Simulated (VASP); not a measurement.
# Li6CoO4 (P4_2/nmc) in VASP: electric field gradients with LDA

Aim: the electric field gradients of Li6CoO4 with LDA.

Everything below comes from runs of VASP 6.6.1. Logs are shortened: lines on timing, memory, paths and dates and some standing lists are left out, and cuts for length are marked.

## (1) The cell of the first run

Symmetry: P4_2/nmc, No. 137, tetragonal system. The conventional cell has a = 6.474 Å, b = 6.474 Å, c = 4.607 Å, α = 90.00°, β = 90.00°, γ = 90.00°. Co (site symmetry -4m2) has 4 O at 1.98 Å and 4 Li at 2.58 Å within 2.6 Å. O (site symmetry m) has 6 Li at 1.88 to 2.08 Å and 1 Co at 1.98 Å within 2.5 Å. Within 2.6 Å of Li (site symmetry 2) lie 4 O at 1.95 to 2.08 Å and 4 Li at 2.32 to 2.38 Å and 1 Co at 2.58 Å. Within 2.5 Å of Li (site symmetry 2mm) lie 4 O at 1.88 to 1.95 Å and 6 Li at 2.30 to 2.32 Å.

## (2) Electric field gradients, LDA, collinear spin, ferromagnetic start

INCAR reads:

```
ALGO     = Normal         # electronic algorithm
EDIFF    = 1E-8           # SCF threshold, eV
ENCUT    = 520            # plane-wave cutoff, eV
GGA      = CA             # functional
ISIF     = 2              # what is computed and relaxed
ISMEAR   = -1             # smearing method
ISPIN    = 2              # spin polarisation
LASPH    = True           # aspherical terms in the spheres
LCHARG   = False          # write CHGCAR
LEFG     = True         
LMAXMIX  = 4              # l up to which the mixer works
LORBIT   = 11             # projections on sites
LREAL    = Auto         
LWAVE    = False          # write WAVECAR
MAGMOM   = 3 3 0 0 0 0 0 0 0 0 0 0 0 0 0 0 0 0 0 0 0 0 # initial moments
NBANDS   = 72             # bands
NELM     = 150            # most SCF steps
PREC     = Accurate       # precision mode
SIGMA    = 0.02           # smearing width, eV
```

KPOINTS reads:

```
k-points
0
Gamma
  3 3 4
```

POSCAR reads:

```
Li6CoO4
1.0
    6.4741603674      0.0000000000      0.0000000000
    0.0000000000      6.4741603674      0.0000000000
    0.0000000000      0.0000000000      4.6073351322
Co O Li
2 8 12
Direct
    0.5000000000      0.5000000000      0.5000000000
    0.0000000000      0.0000000000      0.0000000000
    0.2642874508      0.0000000000      0.7848069176
    0.0000000000      0.7357125492      0.2151930824
    0.5000000000      0.2357125492      0.2848069176
    0.7357125492      0.0000000000      0.7848069176
    0.7642874508      0.5000000000      0.7151930824
    0.0000000000      0.2642874508      0.2151930824
    0.2357125492      0.5000000000      0.7151930824
    0.5000000000      0.7642874508      0.2848069176
    0.7178030765      0.7178030765      0.0000000000
    0.7821969235      0.2178030765      0.5000000000
    0.7178030765      0.2821969235      0.0000000000
    0.2178030765      0.2178030765      0.5000000000
    0.2821969235      0.2821969235      0.0000000000
    0.2178030765      0.7821969235      0.5000000000
    0.7821969235      0.7821969235      0.5000000000
    0.2821969235      0.7178030765      0.0000000000
    0.0000000000      0.5000000000      0.4528630158
    0.0000000000      0.5000000000      0.9528630158
    0.5000000000      0.0000000000      0.0471369842
    0.5000000000      0.0000000000      0.5471369842
```

Potentials or basis: VASP PAW LDA potentials, release 64 (Co, O, Li_sv).

Command:

```bash
cat potpaw_LDA.64/Co/POTCAR potpaw_LDA.64/O/POTCAR potpaw_LDA.64/Li_sv/POTCAR > POTCAR
mpirun -np 1 vasp_std > vasp.out
```

OUTCAR:

```text
EDIFF = 1E-8
   ENCUT = 520
   GGA = CA
   ISIF = 2
   ISMEAR = -1
   ISPIN = 2
   LASPH = True
   LORBIT = 11
   LREAL = Auto
   NELM = 150
   PREC = Accurate

 ion  position               nearest neighbor table
   1  0.500  0.500  0.500-   5 1.98   7 1.98   9 1.98  10 1.98  12 2.58  14 2.58  16 2.58  17 2.58

   2  0.000  0.000  0.000-   3 1.98   4 1.98   6 1.98   8 1.98  11 2.58  13 2.58  15 2.58  18 2.58

   3  0.264  0.000  0.785-  22 1.88  21 1.95  14 1.95  16 1.95   2 1.98  15 2.08  18 2.08
   4  0.000  0.736  0.215-  19 1.88  20 1.95  16 1.95  17 1.95   2 1.98  11 2.08  18 2.08
   5  0.500  0.236  0.285-  21 1.88  22 1.95  13 1.95  15 1.95   1 1.98  14 2.08  12 2.08
   6  0.736  0.000  0.785-  22 1.88  21 1.95  12 1.95  17 1.95   2 1.98  13 2.08  11 2.08
   7  0.764  0.500  0.715-  20 1.88  19 1.95  11 1.95  13 1.95   1 1.98  12 2.08  17 2.08
   8  0.000  0.264  0.215-  19 1.88  20 1.95  12 1.95  14 1.95   2 1.98  13 2.08  15 2.08
   9  0.236  0.500  0.715-  20 1.88  19 1.95  15 1.95  18 1.95   1 1.98  16 2.08  14 2.08
  10  0.500  0.764  0.285-  21 1.88  22 1.95  11 1.95  18 1.95   1 1.98  17 2.08  16 2.08
  11  0.718  0.718  0.000-   7 1.95  10 1.95   4 2.08   6 2.08  20 2.32  21 2.32  17 2.38  17 2.38
                             2 2.58
  12  0.782  0.218  0.500-   6 1.95   8 1.95   7 2.08   5 2.08  19 2.32  22 2.32  13 2.38  13 2.38
                             1 2.58
  13  0.718  0.282  0.000-   5 1.95   7 1.95   6 2.08   8 2.08  20 2.32  21 2.32  12 2.38  12 2.38
[... 5 lines left out ...]
  16  0.218  0.782  0.500-   3 1.95   4 1.95   9 2.08  10 2.08  19 2.32  22 2.32  18 2.38  18 2.38
                             1 2.58
  17  0.782  0.782  0.500-   4 1.95   6 1.95   7 2.08  10 2.08  19 2.32  22 2.32  11 2.38  11 2.38
                             1 2.58
  18  0.282  0.718  0.000-   9 1.95  10 1.95   3 2.08   4 2.08  20 2.32  21 2.32  16 2.38  16 2.38
                             2 2.58
  19  0.000  0.500  0.453-   4 1.88   8 1.88   7 1.95   9 1.95  20 2.30  20 2.30  16 2.32  17 2.32
                            12 2.32  14 2.32
  20  0.000  0.500  0.953-   7 1.88   9 1.88   8 1.95   4 1.95  19 2.30  19 2.30  15 2.32  18 2.32
                            11 2.32  13 2.32
  21  0.500  0.000  0.047-   5 1.88  10 1.88   6 1.95   3 1.95  22 2.30  22 2.30  15 2.32  18 2.32
                            11 2.32  13 2.32
  22  0.500  0.000  0.547-   3 1.88   6 1.88   5 1.95  10 1.95  21 2.30  21 2.30  16 2.32  17 2.32
                            12 2.32  14 2.32

  LATTYP: Found a simple tetragonal cell.
 ALAT       =     6.4741603674
 C/A-ratio  =     0.7116498311

  Lattice vectors:

 A1 = (   6.4741603674,   0.0000000000,   0.0000000000)
 A2 = (   0.0000000000,   6.4741603674,   0.0000000000)
 A3 = (   0.0000000000,   0.0000000000,   4.6073351322)

Analysis of symmetry for initial positions (statically):
=====================================================================
 Subroutine PRICEL returns:
 Original cell was already a primitive cell.

 Routine SETGRP: Setting up the symmetry group for a
 simple tetragonal supercell.

 Subroutine GETGRP returns: Found 16 space group operations
 (whereof  8 operations were pure point group operations)
 out of a pool of 16 trial point group operations.

The static configuration has the point symmetry D_2d.
 The point group associated with its full space group is D_4h.

Analysis of symmetry for dynamics (positions and initial velocities):
=====================================================================
 Subroutine PRICEL returns:
 Original cell was already a primitive cell.

 Routine SETGRP: Setting up the symmetry group for a
 simple tetragonal supercell.

 Subroutine GETGRP returns: Found 16 space group operations
 (whereof  8 operations were pure point group operations)
 out of a pool of 16 trial point group operations.

The dynamic configuration has the point symmetry D_2d.
 The point group associated with its full space group is D_4h.

Analysis of structural, dynamic, and magnetic symmetry:
=====================================================================
 Subroutine PRICEL returns:
 Original cell was already a primitive cell.

 Routine SETGRP: Setting up the symmetry group for a
 simple tetragonal supercell.

 Subroutine GETGRP returns: Found 16 space group operations
 (whereof  8 operations were pure point group operations)
 out of a pool of 16 trial point group operations.

[... 173 lines left out ...]

 val. band max:        4.2429236974   @ k =   0.0000   0.0000   0.0000
 cond. band min:       4.4189625613   @ k =   0.3333   0.0000   0.0000
 fundamental gap:      0.1760388639
 Fermi energy:         4.3143441953

 spin component 1

 k-point     1 :       0.0000    0.0000    0.0000
  band No.  band energies     occupation
      1     -40.1185      1.00000
      2     -40.0817      1.00000
      3     -40.0817      1.00000
      4     -40.0690      1.00000
      5     -40.0104      1.00000
      6     -39.9854      1.00000
[... 583 lines left out ...]
     62      10.0384      0.00000
     63      11.4594      0.00000
 Fermi energy:         4.3143441953

 spin component 2

 k-point     1 :       0.0000    0.0000    0.0000
  band No.  band energies     occupation
      1     -40.1177      1.00000
      2     -40.0818      1.00000
      3     -40.0818      1.00000
      4     -40.0693      1.00000
      5     -40.0102      1.00000
      6     -39.9856      1.00000
[... 583 lines left out ...]
     62      10.2975      0.00000
     63      11.6201      0.00000
 [bands above 63 left out]

------------------------ aborting loop because EDIFF is reached ----------------------------------------

  FORCE on cell =-STRESS in cart. coord.  units (eV):
  Direction    XX          YY          ZZ          XY          YZ          ZX
  --------------------------------------------------------------------------------------
  -------------------------------------------------------------------------------------
  Total       -6.7613871     -6.7613871     -5.8185213      0.0000000      0.0000000      0.0000000
  in kB      -56.0957136    -56.0957136    -48.2732463      0.0000000      0.0000000      0.0000000
  external PRESSURE =     -53.4882245 kB  Pullay stress =       0.0000000 kB

 VOLUME and BASIS-vectors are now :
 -----------------------------------------------------------------------------
  energy-cutoff  :      520.00
  volume of cell :      193.12
      direct lattice vectors                 reciprocal lattice vectors
     6.474160367  0.000000000  0.000000000     0.154460184  0.000000000  0.000000000
     0.000000000  6.474160367  0.000000000     0.000000000  0.154460184  0.000000000
     0.000000000  0.000000000  4.607335132     0.000000000  0.000000000  0.217045205

 POSITION                                       TOTAL-FORCE (eV/Angst)
 -----------------------------------------------------------------------------------
      3.23708      3.23708      2.30367         0.000000     -0.000000     -0.000000
      0.00000      0.00000      0.00000         0.000000      0.000000     -0.000000
      1.71104      0.00000      3.61587        -0.209786      0.000000      0.196986
      0.00000      4.76312      0.99147         0.000000      0.209786     -0.196986
      3.23708      1.52604      1.31220         0.000000      0.209786      0.196986
      4.76312      0.00000      3.61587         0.209786     -0.000000      0.196986
[... 14 lines left out ...]
      3.23708      0.00000      0.21718        -0.000000     -0.000000      0.016203
      3.23708      0.00000      2.52084         0.000000     -0.000000      0.016203
 -----------------------------------------------------------------------------------
    total drift:                                0.000000      0.000000      0.000000

  FREE ENERGIE OF THE ION-ELECTRON SYSTEM (eV)
  ---------------------------------------------------
  free  energy   TOTEN  =      -123.9785203128 eV

  energy  without entropy=     -123.9783040492  energy(sigma->0) =     -123.97841218

 Electric field gradients (V/A^2)
---------------------------------------------------------------------
 ion       V_xx      V_yy      V_zz      V_xy      V_xz      V_yz
---------------------------------------------------------------------
   1     -20.506   -20.506    41.011     0.000     0.000     0.000
   2     -20.506   -20.506    41.011     0.000     0.000     0.000
   3      23.566   -15.482    -8.085     0.000   -21.529    -0.000
   4     -15.482    23.566    -8.085     0.000     0.000   -21.529
   5     -15.482    23.566    -8.085     0.000    -0.000    21.529
   6      23.566   -15.482    -8.085    -0.000    21.529    -0.000
[... 14 lines left out ...]
  21      -0.336     0.441    -0.105    -0.000    -0.000    -0.000
  22       0.441    -0.336    -0.105    -0.000     0.000    -0.000
---------------------------------------------------------------------

 Electric field gradients after diagonalization (V/A^2)
 (convention: |V_zz| > |V_xx| > |V_yy|)
----------------------------------------------------------------------
 ion       V_xx      V_yy      V_zz     asymmetry (V_yy - V_xx)/ V_zz
----------------------------------------------------------------------
   1     -20.506   -20.506    41.011       0.000
   2     -20.506   -20.506    41.011       0.000
   3     -18.979   -15.482    34.460       0.101
   4     -18.979   -15.482    34.460       0.101
   5     -18.979   -15.482    34.460       0.101
   6     -18.979   -15.482    34.460       0.101
[... 14 lines left out ...]
  21      -0.336    -0.105     0.441       0.523
  22      -0.336    -0.105     0.441       0.523
----------------------------------------------------------------------

           NMR quadrupolar parameters

 Cq : quadrupolar parameter    Cq=e*Q*V_zz/h
 eta: asymmetry parameters     (V_yy - V_xx)/ V_zz
 Q  : nuclear electric quadrupole moment in mb (millibarn)
----------------------------------------------------------------------
 ion       Cq(MHz)       eta       Q (mb)
----------------------------------------------------------------------
   1       0.099       0.000       1.000
   2       0.099       0.000       1.000
   3       0.083       0.101       1.000
   4       0.083       0.101       1.000
   5       0.083       0.101       1.000
   6       0.083       0.101       1.000
[... 14 lines left out ...]
  21       0.001       0.523       1.000
  22       0.001       0.523       1.000
----------------------------------------------------------------------

 total charge

# of ion       s       p       d       tot
------------------------------------------
    1        0.372   0.464   7.218   8.054
    2        0.372   0.464   7.218   8.054
    3        1.528   3.469   0.000   4.997
    4        1.528   3.469   0.000   4.997
    5        1.528   3.469   0.000   4.997
    6        1.528   3.469   0.000   4.997
[... 14 lines left out ...]
   21        2.042   0.124   0.000   2.165
   22        2.042   0.124   0.000   2.165
--------------------------------------------------
tot         37.381  29.952  14.435  81.768

 magnetization (x)

# of ion       s       p       d       tot
------------------------------------------
    1        0.007   0.054   2.309   2.369
    2        0.007   0.054   2.309   2.369
    3        0.004   0.100   0.000   0.104
    4        0.004   0.100   0.000   0.104
    5        0.004   0.100   0.000   0.104
    6        0.004   0.100   0.000   0.104
[... 14 lines left out ...]
   21        0.002   0.004   0.000   0.006
   22        0.002   0.004   0.000   0.006
--------------------------------------------------
tot          0.051   0.919   4.618   5.588
```

Wall time 7.8 min (1 thread of Intel Xeon Platinum 8375C at 2.90GHz (Ice Lake), shared host); peak memory 0.33 GiB.

Results:

* Free energy: -123.9785 eV
* Largest force: 0.288 eV/Å
* Band gap on the k mesh: 0.18 eV (least direct gap 0.23 eV)
* Net moment: 6.00 μB per cell
* Site moments: Co +2.37; O +0.10; Li -0.00, +0.01 (each value once) μB
* Largest electric field gradient by atom: Co +41.0; O +34.5; Li +0.9, +0.4 (each value once) V/Å²
* Valence electrons inside the program's atomic spheres: Co 8.05; O 5.00; Li 2.13, 2.17 (each value once)

Forces on the atoms (eV/Å):
```
Co   0.000  0.000  0.000
Co   0.000  0.000  0.000
O   -0.210  0.000  0.197
O    0.000  0.210 -0.197
O    0.000  0.210  0.197
O    0.210  0.000  0.197
O   -0.210  0.000 -0.197
O    0.000 -0.210 -0.197
O    0.210  0.000 -0.197
O    0.000 -0.210  0.197
Li   0.016  0.016  0.000
Li  -0.016  0.016  0.000
Li   0.016 -0.016  0.000
Li   0.016  0.016  0.000
Li  -0.016 -0.016  0.000
Li   0.016 -0.016  0.000
Li  -0.016 -0.016  0.000
Li  -0.016  0.016  0.000
Li   0.000  0.000 -0.016
Li   0.000  0.000 -0.016
Li   0.000  0.000  0.016
Li   0.000  0.000  0.016
```

Levels at points of the mesh, in eV from the valence-band top:
Spin up:
```
           k point  band 52  band 53  band 54  band 55  band 56  band 57
(0.00, 0.00, 0.00)    -1.27    -1.20    -1.06     1.81     2.82     3.20
(0.00, 0.00, 0.50)    -1.32    -0.98    -0.98     3.14     3.14     4.76
```
Spin down:
```
           k point  band 45  band 46  band 47  band 48  band 49  band 50  band 51  band 52
(0.00, 0.00, 0.00)    -0.33    -0.15    -0.12     0.00     0.23     0.23     0.62     0.62
(0.00, 0.00, 0.50)    -0.34    -0.34    -0.14    -0.14     0.46     0.46     0.70     0.70
```

Electric field gradients, principal values (V/Å²):
| atom | least | middle | greatest (by size) |
| --- | --- | --- | --- |
| 1 Co | -20.506 | -20.506 | 41.011 |
| 2 Co | -20.506 | -20.506 | 41.011 |
| 3 O | -15.482 | -18.979 | 34.460 |
| 4 O | -15.482 | -18.979 | 34.460 |
| 5 O | -15.482 | -18.979 | 34.460 |
| 6 O | -15.482 | -18.979 | 34.460 |
| 7 O | -15.482 | -18.979 | 34.460 |
| 8 O | -15.482 | -18.979 | 34.460 |
| 9 O | -15.482 | -18.979 | 34.460 |
| 10 O | -15.482 | -18.979 | 34.460 |
| 11 Li | -0.172 | -0.760 | 0.932 |
| 12 Li | -0.172 | -0.760 | 0.932 |
| 13 Li | -0.172 | -0.760 | 0.932 |
| 14 Li | -0.172 | -0.760 | 0.932 |
| 15 Li | -0.172 | -0.760 | 0.932 |
| 16 Li | -0.172 | -0.760 | 0.932 |
| 17 Li | -0.172 | -0.760 | 0.932 |
| 18 Li | -0.172 | -0.760 | 0.932 |
| 19 Li | -0.105 | -0.336 | 0.441 |
| 20 Li | -0.105 | -0.336 | 0.441 |
| 21 Li | -0.105 | -0.336 | 0.441 |
| 22 Li | -0.105 | -0.336 | 0.441 |

Caveat: the cutoff is under 1.25 times the usual one of these potentials, so pressure, stress and relaxed cells hold a basis-set (Pulay) error; semilocal functionals underestimate gaps, and a narrow one can read as zero; without QUAD_EFG the Cq values of the log hold for a quadrupole moment of 1 mb, not for the nuclei. A k mesh can miss the band edges.
